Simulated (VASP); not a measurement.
# Ba2H3NO6: formation energy of a vacancy on the Ba site, part 9 of 11

Aim: the formation energy and local structure of a vacancy on the Ba site in Ba2H3NO6. The start is a cell from a database of measured crystal structures.

VASP 6.6.1, plane waves and PAW; the level of theory is named at each step.

So far. Step 7 (Going on with the relaxation, charge 0): Levels at the Fermi energy are partly filled: the carrier is shared among close levels or spread over a band.

## (10) The defect cell, charge -1

Level of this step: PBE, spin-polarised, with small moments to start from; plane waves and PAW (Ba_sv, O, N, H) (VASP).

This cell carries charge -1, set by NELECT and balanced by a uniform background.

The input, INCAR:

```
SYSTEM = Ba3H6N2O12
PREC = Normal
ENCUT = 400
EDIFF = 1E-05
NELM = 120
ISMEAR = 0
SIGMA = 0.05
LREAL = Auto
ALGO = Fast
GGA = PE
NELECT = 119
NBANDS = 96
ISPIN = 2
MAGMOM = 0 0 0 0.6 0.6 0 0.6 0 0.6 0 0 0 0 0 0 0 0 0 0 0 0 0 0
LORBIT = 11
LWAVE = True
LCHARG = .FALSE.
NCORE = 4
IBRION = 2
NSW = 50
ISIF = 2
EDIFFG = -0.03
POTIM = 0.4
MAXMIX = 40
ISYM = 0
```

The input, POSCAR:

```
Ba3H6N2O12
1.0
    7.0720693552      0.0000000000      0.0000000000
   -3.5360346776      6.1245917190      0.0000000000
    0.0000000000      0.0000000000      7.6799165504
Ba O N H
3 12 2 6
Direct
    0.6666666700      0.3333333300      0.5000000000
    0.3333333300      0.6666666700      0.0000000000
    0.3333333300      0.6666666700      0.5000000000
    0.0000448600      0.4566501500      0.2487868800
    0.9966650400      0.4479815800      0.7517772000
    0.5490529400      0.5508092400      0.2476281600
    0.5464909600      0.5437676400      0.7532870100
    0.4534690100      0.0016192300      0.2516035500
    0.4494921900      0.0038362400      0.7580340800
    0.8093352000      0.9915288500      0.9941216900
    0.8205211100      0.0000000000      0.5000000000
    0.0035803000      0.8215525600      0.0011095400
    0.0000000000      0.8205211100      0.5000000000
    0.1782843400      0.1806688700      0.0070368800
    0.1794788900      0.1794788900      0.5000000000
    0.0000000000      0.0000000000      0.0000000000
    0.0000000000      0.0000000000      0.5000000000
    0.9943581100      0.3145453400      0.2547491000
    0.0028213700      0.3186898700      0.7592770000
    0.6866822900      0.6848335600      0.2469880400
    0.6884742500      0.6852433100      0.7493017600
    0.3149381600      0.0031832500      0.2458345700
    0.3013423400      0.9880781800      0.7546823600
```

The input, KPOINTS:

```
Automatic mesh
0
Gamma
2 2 2
0 0 0
```

PAW data sets: Ba_sv, O, N and H (PBE family, release 64).

Launch:

```
> mpirun -np 4 vasp_std
```

Log:

```text
[... set-up lines as in an earlier step ...]
 entering main loop
       N       E                     dE             d eps       ncg     rms          rms(c)
DAV:   1     0.659847510603E+03    0.65985E+03   -0.50476E+04  3072   0.916E+02
DAV:   2    -0.936958457467E+02   -0.75354E+03   -0.72609E+03  3944   0.250E+02
DAV:   3    -0.147247037540E+03   -0.53551E+02   -0.52920E+02  3816   0.679E+01
DAV:   4    -0.148739446725E+03   -0.14924E+01   -0.14885E+01  4600   0.931E+00
DAV:   5    -0.148757071849E+03   -0.17625E-01   -0.17621E-01  3808   0.100E+00BRMIX: very serious problems
 the old and the new charge density differ
 old charge density:   118.00000 new  119.00001
    0.270E+01
RMM:   6    -0.131308850696E+03    0.17448E+02   -0.48570E+01  3072   0.164E+01    0.125E+01
RMM:   7    -0.130372373201E+03    0.93648E+00   -0.38225E+00  3072   0.546E+00    0.761E+00
RMM:   8    -0.130415702323E+03   -0.43329E-01   -0.95783E-01  3074   0.262E+00    0.621E+00
RMM:   9    -0.130221134831E+03    0.19457E+00   -0.57447E-01  3072   0.208E+00    0.372E+00
[...]
RMM:  21    -0.130014350151E+03   -0.30820E-04   -0.41661E-05  2581   0.190E-02    0.366E-02
RMM:  22    -0.130014361742E+03   -0.11591E-04   -0.26772E-05  2389   0.138E-02    0.335E-02
RMM:  23    -0.130014358362E+03    0.33804E-05   -0.10124E-05  2131   0.959E-03
   1 F= -.13001436E+03 E0= -.13000471E+03  d E =-.130014E+03  mag=    -1.0003
[... from here on, the cycles between the ionic steps are left out ...]
   2 F= -.12976336E+03 E0= -.12975338E+03  d E =0.250998E+00  mag=    -0.9994
   5 F= -.13054754E+03 E0= -.13053757E+03  d E =-.307215E+00  mag=    -0.9999
   9 F= -.13093956E+03 E0= -.13093498E+03  d E =-.115082E+00  mag=    -0.9999
  13 F= -.13097414E+03 E0= -.13096985E+03  d E =-.910385E-02  mag=    -1.0000
  17 F= -.13098622E+03 E0= -.13098215E+03  d E =-.645112E-02  mag=    -1.0000
  21 F= -.13100760E+03 E0= -.13100380E+03  d E =-.917343E-02  mag=    -1.0000
  25 F= -.13102915E+03 E0= -.13102553E+03  d E =-.635783E-02  mag=    -1.0000
  29 F= -.13105646E+03 E0= -.13105284E+03  d E =-.193891E-01  mag=    -1.0000
  33 F= -.13108698E+03 E0= -.13108304E+03  d E =-.160586E-01  mag=    -1.0000
  37 F= -.13109600E+03 E0= -.13109172E+03  d E =-.532457E-02  mag=    -1.0000
  41 F= -.13111032E+03 E0= -.13110600E+03  d E =-.636522E-02  mag=    -1.0000
  45 F= -.13111765E+03 E0= -.13111338E+03  d E =-.732890E-02  mag=    -1.0000
  49 F= -.13113461E+03 E0= -.13113037E+03  d E =-.124655E-01  mag=    -1.0000
  50 F= -.13113245E+03 E0= -.13112827E+03  d E =-.103047E-01  mag=    -1.0000
[...]
opt :   2.5036  next Energy=  -131.136480 (dE=-0.143E-01)
 writing wavefunctions
```

Wall time 11 min (4 MPI ranks of AMD EPYC 9R45, shared host); peak memory 0.67 GiB.

OUTCAR, selected parts (step 10):

```text
 ion  position               nearest neighbor table
   1  0.667  0.333  0.500-   8 2.81   5 2.82   4 2.83   7 2.83   6 2.84   9 2.85  11 3.05  13 3.05
                            15 3.05   3 4.08   3 4.08   3 4.08
   2  0.333  0.667  0.000-   9 2.80   6 2.80   4 2.81   7 2.82   5 2.83   8 2.84  10 2.98  12 3.03
                            14 3.04   3 3.84   3 3.84
   3  0.333  0.667  0.500-   8 2.82   4 2.83   6 2.83   5 2.85   7 2.85   9 2.89  13 3.05  11 3.05
                            15 3.05   2 3.84   2 3.84   1 4.08   1 4.08   1 4.08
   4  0.000  0.457  0.249-  18 0.99   2 2.81   3 2.83   1 2.83
   5  0.997  0.448  0.752-  19 0.94   1 2.82   2 2.83   3 2.85
   6  0.549  0.551  0.248-  20 0.96   2 2.80   3 2.83   1 2.84
   7  0.546  0.544  0.753-  21 1.00   2 2.82   1 2.83   3 2.85
   8  0.453  0.002  0.252-  22 0.99   1 2.81   3 2.82   2 2.84
   9  0.449  0.004  0.758-  23 1.00   2 2.80   1 2.85   3 2.89
  10  0.809  0.992  0.994-  16 1.32   2 2.98
  11  0.821  0.000  0.500-  17 1.27   1 3.05   3 3.05
  12  0.004  0.822  0.001-  16 1.27   2 3.03
[...]
22  0.315  0.003  0.246-   8 0.99
  23  0.301  0.988  0.755-   9 1.00

 spin component 1
 k-point     1 :       0.0000    0.0000    0.0000
  band No.  band energies     occupation
    ...
     55      -1.2536      1.00000
     56      -1.2372      1.00000
     57      -1.1473      0.99856
     58      -1.1189      0.98530
     59      -1.1178      0.98411
     60      -0.9931      0.08379
     61       2.0450      0.00000
     62       2.4798      0.00000
     63       3.7766      0.00000
     64       4.7301      0.00000
    ...

 k-point     2 :       0.5000    0.0000    0.0000
  band No.  band energies     occupation
    ...
     55      -1.3630      1.00000
     56      -1.2593      1.00000
     57      -1.2522      1.00000
     58      -1.2163      1.00000
     59      -1.0964      0.93831
     60      -0.8812      0.00000
     61       2.1648      0.00000
     62       2.4290      0.00000
     63       4.8355      0.00000
     64       5.1280      0.00000
    ...

  Total       -4.4424165     -4.6197811     -4.8685268      0.4473851      0.1138607      0.1028674
  in kB      -21.3968429    -22.2511176    -23.4491978      2.1548247      0.5484084      0.4954595
  external PRESSURE =     -22.3657195 kB  Pullay stress =       0.0000000 kB

 POSITION                                       TOTAL-FORCE (eV/Angst)
 -----------------------------------------------------------------------------------
      3.53231      2.03762      3.84690         0.007039      0.007023      0.018745
     -0.01465      4.08752      0.01752         0.016155     -0.010569     -0.045406
      0.00119      4.08695      3.85003        -0.008119     -0.053837      0.002881
     -1.50687      2.79982      2.01156        -0.050830      0.090974      0.073706
     -1.50863      2.75832      5.65111        -0.021658      0.462810     -0.099032
      1.87518      3.43033      2.02339        -0.213841     -0.152385      0.083767
      1.86436      3.41897      5.67535        -0.400082     -0.288830     -0.191516
     -0.38162      6.02995      2.03987         0.073885      0.023710     -0.056308
     -0.37254      6.03536      5.66332         0.139542     -0.079471     -0.020481
      5.80518      0.13753      7.60766        -0.122778     -0.088643     -0.074260
      5.79564      0.04973      3.81308         0.199746     -0.025156      0.005734
      4.05183      4.95745      0.01540        -0.199739      0.388106     -0.082943
      4.11736      5.00084      3.87390         0.122372     -0.156122      0.031600
      0.72750      1.03241      0.08969         0.257713      0.035578     -0.072324
[...]
-----------------------------------------------------------------------------------
    total drift:                               -0.000286     -0.003043     -0.005136

  FREE ENERGIE OF THE ION-ELECTRON SYSTEM (eV)
  ---------------------------------------------------
  free  energy   TOTEN  =      -131.1324525031 eV

  energy  without entropy=     -131.1240945212  energy(sigma->0) =     -131.12827351

 magnetization (x)
# of ion       s       p       d       tot
------------------------------------------
    1        0.000   0.000   0.004   0.005
    2        0.000  -0.000   0.003   0.003
    3        0.001  -0.020   0.007  -0.012
    4       -0.002  -0.125   0.000  -0.127
    5       -0.002  -0.134   0.000  -0.136
    6       -0.002  -0.128   0.000  -0.130
    7       -0.002  -0.130   0.000  -0.132
    8       -0.002  -0.124   0.000  -0.126
    9       -0.002  -0.123   0.000  -0.125
   10       -0.000  -0.005   0.000  -0.005
   11        0.000  -0.003   0.000  -0.003
   12       -0.000  -0.005   0.000  -0.005
   13        0.000  -0.002   0.000  -0.002
[...]
--------------------------------------------------
tot          0.003  -0.815   0.015  -0.797

[... 4 parts as in an earlier step ...]

[... 16 further parts left out ...]
[key lines of the parts left out:]
E-fermi :  -1.0419
```

Step by step (22 of 50):

```
step  energy less that of the first step (eV)  largest force (eV/Å)
   1                                   0.0000                2.3616
   3                                  -0.2260                1.5068
   6                                  -0.6537                2.8942
   8                                  -0.8956                1.1923
  10                                  -0.9409                0.5812
  13                                  -0.9598                0.2402
  15                                  -0.9654                0.3905
  17                                  -0.9719                0.2554
  20                                  -0.9865                0.6617
  22                                  -1.0032                0.4183
  24                                  -1.0084                0.4263
  27                                  -1.0306                0.3213
  29                                  -1.0421                0.3963
  31                                  -1.0566                0.4494
  34                                  -1.0732                0.3921
  36                                  -1.0794                0.2530
  38                                  -1.0850                0.2274
  41                                  -1.0960                0.2876
  43                                  -1.1025                0.1614
  45                                  -1.1033                0.1868
  48                                  -1.1120                0.1903
  50                                  -1.1181                0.5293
```

The atoms that moved most (Å):

```
atom      dx      dy      dz  length
 H23   0.156   0.353   0.211   0.440
 H19  -0.356  -0.063   0.247   0.438
 H22   0.156   0.299  -0.265   0.429
 H21   0.144  -0.260   0.298   0.421
 H20   0.196  -0.278  -0.246   0.420
 H18  -0.282  -0.040  -0.282   0.401
 O10   0.052   0.189  -0.027   0.198
  O9  -0.002  -0.113  -0.158   0.194
```

The relaxed structure:

```cif
data_structure
_symmetry_space_group_name_H-M 'P 1'
_symmetry_Int_Tables_number 1
_cell_length_a 7.0721
_cell_length_b 7.0721
_cell_length_c 7.6799
_cell_angle_alpha 90.000
_cell_angle_beta 90.000
_cell_angle_gamma 120.000
_cell_volume 332.64
loop_
_atom_site_label
_atom_site_type_symbol
_atom_site_fract_x
_atom_site_fract_y
_atom_site_fract_z
_atom_site_occupancy
Ba1 Ba 0.66582 0.33269 0.50090 1
Ba2 Ba 0.33163 0.66740 0.00228 1
Ba3 Ba 0.33382 0.66730 0.50131 1
O4 O 0.01550 0.45714 0.26192 1
O5 O 0.01186 0.45037 0.73583 1
O6 O 0.54520 0.56009 0.26346 1
O7 O 0.54274 0.55824 0.73899 1
O8 O 0.43831 0.98455 0.26561 1
O9 O 0.44004 0.98543 0.73742 1
O10 O 0.83209 0.02246 0.99059 1
O11 O 0.82357 0.00812 0.49650 1
O12 O 0.97765 0.80943 0.00200 1
O13 O 0.99046 0.81652 0.50442 1
O14 O 0.18715 0.16857 0.01168 1
O15 O 0.18233 0.17498 0.50335 1
N16 N 0.99929 0.00055 0.00024 1
N17 N 0.99943 0.99956 0.50176 1
H18 H 0.95118 0.30802 0.21808 1
H19 H 0.94725 0.30833 0.79144 1
H20 H 0.69179 0.63950 0.21497 1
H21 H 0.68764 0.64274 0.78806 1
H22 H 0.36134 0.05194 0.21127 1
H23 H 0.35227 0.04572 0.78211 1
```

The run used up its steps with a largest force of 0.53 eV/Å at its last finished step, so it is continued.

(Part 9 of 11 ends here.)

[Lines on the potential files, build, host, timing and source positions are cut from VASP's logs without a mark.]

[Logs are printed without paths, hosts, clocks, repeated set-up lines and the standing remarks that a program may print on its own settings, such as how far it seeks lower states.]

[Hosts, paths, dates, database ids (printed as entryN), source tags and the programs' standing remarks are cut or masked in the printed files.]

[In band tables of VASP the shares of atoms and orbitals are scaled to a sum of 1 inside the atoms' spheres.]

[Runs that stopped without an error message from VASP are left out.]
